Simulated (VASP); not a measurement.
# SrMg: single point with PBEsol

Crystal: SrMg.

```
Sr Mg
1.0
     6.06259   -0.09995    0.00000
    -0.06700    4.06404    0.00000
     0.00000    0.00000    5.83300
Sr Mg
2 2
Direct
  0.25000 0.50000 0.76952
  0.75000 0.50000 0.23048
  0.75000 0.00000 0.82041
  0.25000 0.00000 0.17959
```

The cell comes from a database or a generator and needn't be the stable form of this composition.

The cell isn't the ideal one: strained and moved within a subgroup.

| Property | Result |
| --- | --- |
| Program | VASP 6.6.1 |
| Task | single point |
| Functional | PBEsol |
| Potentials or basis | VASP PAW PBE potentials, release 64 (Sr_sv, Mg) |
| Cutoff | 520 eV |
| k mesh | 8 × 10 × 8 |
| Occupations | gaussian, width 0.1 eV |
| Spin | no spin polarisation |
| Dipole correction | no |
| Further INCAR settings | ALGO = Fast; EDIFF = 1e-06; NBANDS = 20 |

The pressure is 0.9 GPa, the largest force is 1.164 eV/Å and the band gap on the k mesh is none (metal or under the smearing width).

Forces in eV/Å, atoms in the order of the input:
```
Sr   0.000  0.000 -1.164
Sr   0.000  0.000  1.164
Mg   0.000  0.000 -0.973
Mg   0.000  0.000  0.973
```

Stress tensor (GPa, compression positive):
```
-1.91  0.53  0.00
 0.53  1.98  0.00
 0.00  0.00  2.74
```

Levels at points of the mesh, in eV from the Fermi level:
```
           k point  band 8  band 9  band 10  band 11  band 12  band 13  band 14  band 15  band 16  band 17
(0.00, 0.00, 0.00)  -17.79   -4.81    -2.11    -0.40     0.00     0.09     0.90     1.02     2.84     3.18
(0.50, 0.00, 0.00)  -17.81   -3.68    -3.68    -0.14    -0.14     0.65     0.65     1.83     1.83     2.88
(0.00, 0.50, 0.00)  -17.77   -2.63    -2.14    -0.72    -0.42    -0.29     0.60     1.61     2.01     2.30
(0.50, 0.50, 0.00)  -17.83   -2.13    -2.13    -0.98    -0.98     0.51     0.51     2.02     2.02     2.55
(0.00, 0.00, 0.50)  -17.81   -3.97    -3.07    -0.45    -0.31     0.19     0.65     2.08     2.22     2.60
(0.50, 0.00, 0.50)  -17.80   -2.93    -2.93    -1.97    -1.97     1.47     1.47     2.19     2.19     2.38
(0.00, 0.50, 0.50)  -17.81   -2.47    -1.54    -1.14    -0.56    -0.19     0.91     1.66     1.97     2.03
(0.50, 0.50, 0.50)  -17.79   -2.17    -2.17    -0.13    -0.13     0.22     0.22     0.61     0.61     2.79
```

Wall time 7.5 min on 1 thread of AMD EPYC 9R45 96-Core Processor (Zen 5) (shared host), peak memory 0.65 GiB.

Caveat: the PAW data sets were made with another functional, which shifts forces and pressure a little.
